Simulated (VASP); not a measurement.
A run of VASP 6.6.1 is set up as follows.

INCAR

```
  PREC = Accurate
  ENCUT = 520
  EDIFF = 1E-6
  ISMEAR = 0
  SIGMA = 0.05
  LREAL = F
  LASPH = T
  NELM = 100
  ALGO = Fast
  ISIF = 2
  LWAVE = F
  LCHARG = F
  NBANDS = 30
```

File KPOINTS:

```
regular mesh
0
Gamma
  6 6 6
```

Contents of POSCAR:

```
CsGeI3
1.0
    4.1790992358      2.4128040687      3.5366000000
   -4.1790992358      2.4128040687      3.5366000000
    0.0000000000     -4.8256081375      3.5366000000
Cs Ge I
1 1 3
Direct
    0.0100000000      0.0100000000      0.0100000000
    0.5394300000      0.5394300000      0.5394300000
    0.5069300000      0.9987400000      0.5069300000
    0.5069300000      0.5069300000      0.9987400000
    0.9987400000      0.5069300000      0.5069300000
```

Potentials or basis: VASP PAW LDA potentials, release 64 (Cs_sv, Ge_d, I).

Launch:

```sh
$ cat potpaw_LDA.64/Cs_sv/POTCAR potpaw_LDA.64/Ge_d/POTCAR potpaw_LDA.64/I/POTCAR > POTCAR
$ mpirun -np 1 vasp_std > vasp.out
```

Q: Estimate the pressure.

A: -1.4 GPa.

Q: Predict the band gap on the k mesh.

A: 0.77 eV, direct.

Forces on the atoms (eV/Å):
```
Cs   0.000  0.000  0.005
Ge   0.000  0.000 -0.054
I   -0.057  0.033  0.016
I    0.000 -0.066  0.016
I    0.057  0.033  0.016
```

Caveat: spin-orbit coupling is left out, which moves the levels of the heavy elements. A k mesh can miss the band edges.

The LDA single point behind this (5 atoms in its input) needed 3.1 min of wall time on one MPI rank of Intel Xeon Platinum 8259CL (Skylake/Cascade Lake). The host was shared with other jobs, which can slow a run.
